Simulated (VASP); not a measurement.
# EuSnO3 (Pm-3m) in VASP: further runs

Runs on EuSnO3. Level: PBEsol+U. Tasks: single point.

All numbers are computed with VASP 6.6.1; they aren't measurements. Logs are shortened: lines on timing, memory, paths and dates and some standing lists are left out, and cuts for length are marked.

## 1. The cell of the first run

Symmetry: Pm-3m, No. 221, cubic system. Conventional cell: a = 4.076 Å, b = 4.076 Å, c = 4.076 Å, α = 90.00°, β = 90.00°, γ = 90.00°. Eu (site symmetry m-3m) has 12 O at 2.88 Å and 8 Sn at 3.53 Å within 3.8 Å. Sn (site symmetry m-3m) has 6 O at 2.04 Å within 2.7 Å. Within 2.7 Å of O (site symmetry 4/mmm) lie 2 Sn at 2.04 Å.

## 2. Single point, PBEsol+U, collinear spin, ferromagnetic start

The input, INCAR:

```
PREC     = Accurate       # precision mode
ENCUT    = 520            # plane-wave cutoff, eV
EDIFF    = 1E-6           # SCF threshold, eV
ISMEAR   = -1             # smearing method
SIGMA    = 0.1            # smearing width, eV
LREAL    = False          # projectors in reciprocal space
LASPH    = True           # aspherical terms in the spheres
NELM     = 150            # most SCF steps
ALGO     = Normal         # electronic algorithm
ISIF     = 2              # what is computed and relaxed
LWAVE    = False          # write WAVECAR
LCHARG   = False          # write CHGCAR
ISPIN    = 2              # spin polarisation
MAGMOM   = 7 0 0 0 0      # initial moments
LORBIT   = 11             # projections on sites
LMAXMIX  = 6              # l up to which the mixer works
LDAU     = True           # DFT+U
LDAUTYPE = 2            
LDAUL    = 3 -1 -1        # shell
LDAUU    = 1.5 0 0        # U, eV
LDAUJ    = 0 0 0        
LDAUPRINT= 1            
GGA      = PS             # functional
NBANDS   = 36             # bands
```

The input, KPOINTS:

```
regular mesh
0
Gamma
  6 6 6
```

The input, POSCAR:

```
EuSnO3
1.0
    4.0759956500      0.0000000000      0.0000000000
    0.0000000000      4.0759956500      0.0000000000
    0.0000000000      0.0000000000      4.0759956500
Eu Sn O
1 1 3
Direct
    0.0000000000      0.0000000000      0.0000000000
    0.5000000000      0.5000000000      0.5000000000
    0.5000000000      0.5000000000      0.0000000000
    0.5000000000      0.0000000000      0.5000000000
    0.0000000000      0.5000000000      0.5000000000
```

Potentials or basis: VASP PAW PBE potentials, release 64 (Eu, Sn_d, O).

Command:

```console
> cat potpaw_PBE.64/Eu/POTCAR potpaw_PBE.64/Sn_d/POTCAR potpaw_PBE.64/O/POTCAR > POTCAR
> mpirun -np 1 vasp_std > vasp.out
```

OUTCAR:

```text
PREC = Accurate
   ENCUT = 520
   EDIFF = 1E-6
   ISMEAR = -1
   LREAL = False
   LASPH = True
   NELM = 150
   ISIF = 2
   ISPIN = 2
   LORBIT = 11
   GGA = PS

 ion  position               nearest neighbor table
   1  0.000  0.000  0.000-   2 3.53   2 3.53   2 3.53   2 3.53   2 3.53   2 3.53   2 3.53   2 3.53

   2  0.500  0.500  0.500-   3 2.04   4 2.04   5 2.04   3 2.04   4 2.04   5 2.04   1 3.53   1 3.53
                             1 3.53   1 3.53   1 3.53   1 3.53   1 3.53   1 3.53
   3  0.500  0.500  0.000-   2 2.04   2 2.04
   4  0.500  0.000  0.500-   2 2.04   2 2.04
   5  0.000  0.500  0.500-   2 2.04   2 2.04

  LATTYP: Found a simple cubic cell.
 ALAT       =     4.0759956500

  Lattice vectors:

 A1 = (   4.0759956500,   0.0000000000,   0.0000000000)
 A2 = (   0.0000000000,   4.0759956500,   0.0000000000)
 A3 = (   0.0000000000,   0.0000000000,   4.0759956500)

Analysis of symmetry for initial positions (statically):
=====================================================================
 Subroutine PRICEL returns:
 Original cell was already a primitive cell.

 Routine SETGRP: Setting up the symmetry group for a
 simple cubic supercell.

 Subroutine GETGRP returns: Found 48 space group operations
[... 9 lines left out ...]

 Routine SETGRP: Setting up the symmetry group for a
 simple cubic supercell.

 Subroutine GETGRP returns: Found 48 space group operations
 (whereof 48 operations were pure point group operations)
 out of a pool of 48 trial point group operations.

The dynamic configuration has the point symmetry O_h .

Analysis of structural, dynamic, and magnetic symmetry:
=====================================================================
 Subroutine PRICEL returns:
 Original cell was already a primitive cell.

 Routine SETGRP: Setting up the symmetry group for a
 simple cubic supercell.

 Subroutine GETGRP returns: Found 48 space group operations
 (whereof 48 operations were pure point group operations)
 out of a pool of 48 trial point group operations.

[... 180 lines left out ...]
  o =  0.9655  v =  0.0000  0.0000 -0.0000 -0.9761 -0.1331 -0.0000  0.1718  0.0000  0.0000  0.0000  0.0000  0.0000  0.0000  0.0000      0.0000  0.0000  0.0000  0.0000  0.0000  0.0000  0.0000  0.0000  0.0000  0.0000  0.0000  0.0000  0.0000  0.0000
  o =  0.9669  v =  0.0000  1.0000  0.0000  0.0000 -0.0000 -0.0000 -0.0000  0.0000  0.0000  0.0000  0.0000  0.0000  0.0000  0.0000      0.0000  0.0000  0.0000  0.0000  0.0000  0.0000  0.0000  0.0000  0.0000  0.0000  0.0000  0.0000  0.0000  0.0000

 number of electron      48.9999984 magnetization       6.8867161

 Free energy of the ion-electron system (eV)
  ---------------------------------------------------
  ext. energy  EPLUGINS =         0.00000000
  ---------------------------------------------------
  free energy    TOTEN  =       -42.41557483 eV

  energy without entropy =      -42.35179860  energy(sigma->0) =      -42.38368671

 E-fermi :   7.1091     XC(G=0): -11.5345

 val. band max:        6.8269240159   @ k =   0.0000   0.0000   0.0000
 cond. band min:       7.1364416530   @ k =   0.1667   0.1667   0.0000
 fundamental gap:      0.3095176371
 Fermi energy:         7.1090641843

 spin component 1

 k-point     1 :       0.0000    0.0000    0.0000
  band No.  band energies     occupation
      1     -34.2329      1.00000
      2     -16.1813      1.00000
      3     -16.1813      1.00000
      4     -15.1783      1.00000
      5     -15.1783      1.00000
      6     -15.1783      1.00000
[... 769 lines left out ...]
     35      13.8649      0.00000
     36      14.4406      0.00000
 Fermi energy:         7.1090641843

 spin component 2

 k-point     1 :       0.0000    0.0000    0.0000
  band No.  band energies     occupation
      1     -31.1519      1.00000
      2     -16.1852      1.00000
      3     -16.1852      1.00000
      4     -15.1771      1.00000
      5     -15.1771      1.00000
      6     -15.1771      1.00000
[... 769 lines left out ...]
     35      13.9358      0.00000
     36      14.9468      0.00000

------------------------ aborting loop because EDIFF is reached ----------------------------------------

  FORCE on cell =-STRESS in cart. coord.  units (eV):
  Direction    XX          YY          ZZ          XY          YZ          ZX
  --------------------------------------------------------------------------------------
  -------------------------------------------------------------------------------------
  Total        0.0636352      0.0636352      0.0636352      0.0000000      0.0000000      0.0000000
  in kB        1.5055913      1.5055913      1.5055913      0.0000000      0.0000000      0.0000000
  external PRESSURE =       1.5055913 kB  Pullay stress =       0.0000000 kB

 VOLUME and BASIS-vectors are now :
 -----------------------------------------------------------------------------
  energy-cutoff  :      520.00
  volume of cell :       67.72
      direct lattice vectors                 reciprocal lattice vectors
     4.075995650  0.000000000  0.000000000     0.245338829  0.000000000  0.000000000
     0.000000000  4.075995650  0.000000000     0.000000000  0.245338829  0.000000000
     0.000000000  0.000000000  4.075995650     0.000000000  0.000000000  0.245338829

 POSITION                                       TOTAL-FORCE (eV/Angst)
 -----------------------------------------------------------------------------------
      0.00000      0.00000      0.00000         0.000000      0.000000      0.000000
      2.03800      2.03800      2.03800         0.000000      0.000000      0.000000
      2.03800      2.03800      0.00000         0.000000      0.000000      0.000000
      2.03800      0.00000      2.03800         0.000000      0.000000      0.000000
      0.00000      2.03800      2.03800         0.000000      0.000000      0.000000
 -----------------------------------------------------------------------------------
    total drift:                                0.000000      0.000000     -0.000000

  FREE ENERGIE OF THE ION-ELECTRON SYSTEM (eV)
  ---------------------------------------------------
  free  energy   TOTEN  =       -42.4155748260 eV

  energy  without entropy=      -42.3517986034  energy(sigma->0) =      -42.38368671

 total charge

# of ion       s       p       d       f       tot
--------------------------------------------------
    1        2.011   5.736   0.202   6.752  14.702
    2        0.924   1.140  10.431   0.000  12.495
    3        1.558   3.460   0.000   0.000   5.018
    4        1.558   3.460   0.000   0.000   5.018
    5        1.558   3.460   0.000   0.000   5.018
--------------------------------------------------
tot          7.611  17.256  10.634   6.752  42.252

 magnetization (x)

# of ion       s       p       d       f       tot
--------------------------------------------------
    1       -0.015  -0.108   0.033   6.723   6.634
    2        0.000   0.001   0.001   0.000   0.003
    3        0.001  -0.016   0.000   0.000  -0.016
    4        0.001  -0.016   0.000   0.000  -0.016
    5        0.001  -0.016   0.000   0.000  -0.016
--------------------------------------------------
tot         -0.013  -0.154   0.034   6.723   6.590
```

OSZICAR:

```text
N       E                     dE             d eps       ncg     rms          rms(c)
DAV:   1     0.480021348473E+03    0.48002E+03   -0.21238E+04  4164   0.562E+03
DAV:   2     0.541691409853E+02   -0.42585E+03   -0.36603E+03  3916   0.797E+02
DAV:   3    -0.348772641438E+02   -0.89046E+02   -0.86166E+02  4104   0.222E+02
DAV:   4    -0.419253756838E+02   -0.70481E+01   -0.69603E+01  5012   0.596E+01
DAV:   5    -0.427055765066E+02   -0.78020E+00   -0.77613E+00  5464   0.170E+01    0.302E+01
DAV:   6    -0.431101322009E+02   -0.40456E+00   -0.16264E+01  4404   0.575E+01    0.179E+01
DAV:   7    -0.424953704378E+02    0.61476E+00   -0.57338E+00  4368   0.425E+01    0.107E+01
DAV:   8    -0.424337221899E+02    0.61648E-01   -0.67364E-01  4544   0.119E+01    0.613E+00
DAV:   9    -0.424271578911E+02    0.65643E-02   -0.19534E-01  5244   0.607E+00    0.823E+00
DAV:  10    -0.424180350114E+02    0.91229E-02   -0.24037E-02  4728   0.192E+00    0.411E+00
DAV:  11    -0.424154188382E+02    0.26162E-02   -0.87370E-03  5328   0.141E+00    0.207E+00
DAV:  12    -0.424157545742E+02   -0.33574E-03   -0.33871E-03  5356   0.539E-01    0.145E+00
DAV:  13    -0.424155798137E+02    0.17476E-03   -0.85076E-04  4620   0.503E-01    0.420E-01
DAV:  14    -0.424155732605E+02    0.65531E-05   -0.12269E-04  4872   0.157E-01    0.936E-02
DAV:  15    -0.424155759983E+02   -0.27377E-05   -0.21988E-05  4680   0.698E-02    0.419E-02
DAV:  16    -0.424155747599E+02    0.12383E-05   -0.62040E-06  4484   0.310E-02    0.219E-02
DAV:  17    -0.424155748260E+02   -0.66022E-07   -0.36215E-07  2444   0.103E-02
   1 F= -.42415575E+02 E0= -.42383687E+02  d E =-.637762E-01  mag=     6.8868
```

stdout:

```text
POSCAR found type information on POSCAR EuSnO
 POSCAR found :  3 types and       5 ions
 scaLAPACK will be used
 -----------------------------------------------------------------------------
|                                                                             |
|                                                                             |
|     You enforced a specific xc type in the INCAR file but a different       |
|     I HOPE YOU KNOW WHAT YOU ARE DOING!                                     |
|                                                                             |
 -----------------------------------------------------------------------------

 LDA part: xc-table for (Slater+PW92), standard interpolation
 POSCAR, INCAR and KPOINTS ok, starting setup
 FFT: planning ... GRIDC
 FFT: planning ... GRID_SOFT
 FFT: planning ... GRID
 WAVECAR not read
 entering main loop
```

It took 2.8 min on 1 thread of AMD EPYC 9755, shared host; peak memory 0.21 GiB.

What came out:

```
Free energy                                           : -42.4156 eV
Pressure                                              : 0.2 GPa
Net moment                                            : 6.89 μB per cell
Site moments                                          : Eu +6.63; Sn +0.00; O -0.02 μB
Valence electrons inside the program's atomic spheres : Eu 14.70; Sn 12.49; O 5.02
```

Eigenvalues of the final occupation matrices:
```csv
site,spin,trace,eigenvalues
site 1 f,1,6.74,0.96 0.96 0.96 0.97 0.97 0.97 0.97
site 1 f,2,0.01,0.00 0.00 0.00 0.00 0.00 0.00 0.00
```

Caveat: the PAW data sets were made with another functional, which shifts forces and pressure a little; spin-orbit coupling is left out, which moves the levels of the heavy elements; a cell with one magnetic atom can't hold antiferromagnetic order, which such compounds often take.

## 3. Single point, PBEsol+U, collinear spin, ferromagnetic start

The input, INCAR:

```
SYSTEM = EuSnO3
PREC = Accurate
ENCUT = 520
EDIFF = 1E-7
ISMEAR = -1
SIGMA = 0.1
LREAL = .False.
LASPH = .True.
NELM = 150
ALGO = Normal
ISIF = 2
LWAVE = .False.
LCHARG = .False.
ISPIN = 2
MAGMOM = 7 0 0 0 0
LORBIT = 11
LMAXMIX = 6
LDAU = .True.
LDAUTYPE = 2
LDAUL = 3 -1 -1
LDAUU = 3 0 0
LDAUJ = 0 0 0
LDAUPRINT = 1
GGA = PS
NBANDS = 36
```

The input, KPOINTS:

```
regular mesh
0
Gamma
  6 6 6
  0 0 0
```

POSCAR is that of step 2.

Potentials or basis: VASP PAW PBE potentials, release 64 (Eu, Sn_d, O).

Command:

```console
> cat potpaw_PBE.64/Eu/POTCAR potpaw_PBE.64/Sn_d/POTCAR potpaw_PBE.64/O/POTCAR > POTCAR
> mpirun -np 1 vasp_std > vasp.out
```

Run time: 3.2 min. Hardware: 1 thread of AMD EPYC 9755, shared host; peak memory 0.21 GiB.

Results (log left out):

```yaml
Free_energy: -42.2362 eV
Pressure: -0.5 GPa
Net_moment: 6.93 μB per cell
Site_moments: Eu +6.68; Sn +0.00; O -0.02 μB
Valence_electrons_inside_the_program's_atomic_spheres: Eu 14.74; Sn 12.48; O 5.02
```

Levels at points of the mesh, in eV from the Fermi level:
Spin up:
| k point | band 25 | band 26 | band 27 | band 28 | band 29 | band 30 | band 31 | band 32 |
| --- | --- | --- | --- | --- | --- | --- | --- | --- |
| (0.00, 0.00, 0.00) | -0.43 | -0.43 | -0.32 | -0.32 | -0.32 | 1.62 | 1.62 | 2.56 |
| (0.50, 0.00, 0.00) | -0.47 | -0.47 | -0.38 | -0.38 | 2.59 | 3.30 | 3.40 | 3.89 |
| (0.50, 0.50, 0.00) | -0.48 | -0.46 | -0.45 | -0.45 | 3.59 | 4.11 | 5.18 | 5.18 |
| (0.50, 0.50, 0.50) | -0.48 | -0.34 | -0.34 | -0.34 | 2.18 | 2.18 | 2.18 | 5.42 |
Spin down:
```
           k point  band 17  band 18  band 19  band 20  band 21  band 22  band 23  band 24  band 25  band 26
(0.00, 0.00, 0.00)    -3.82    -3.82    -3.51    -3.51    -3.51    -1.42     2.33     2.33     3.09     4.47
(0.50, 0.00, 0.00)    -4.52    -3.98    -3.98    -3.93    -3.93     2.60     3.98     4.10     4.85     5.96
(0.50, 0.50, 0.00)    -4.44    -4.36    -4.36    -3.37    -2.81     4.21     4.97     5.57     5.75     5.75
(0.50, 0.50, 0.50)    -3.35    -3.35    -2.74    -2.74    -2.74     2.67     2.67     2.67     6.12     6.61
```

Eigenvalues of the final occupation matrices:
| site | spin | trace | eigenvalues |
| --- | --- | --- | --- |
| site 1 f | 1 | 6.79 | 0.97 0.97 0.97 0.97 0.97 0.97 0.97 |
| site 1 f | 2 | 0.01 | 0.00 0.00 0.00 0.00 0.00 0.00 0.00 |

Caveat: the PAW data sets were made with another functional, which shifts forces and pressure a little; spin-orbit coupling is left out, which moves the levels of the heavy elements; a cell with one magnetic atom can't hold antiferromagnetic order, which such compounds often take. The state reached can hang on the start; a lower one may exist.
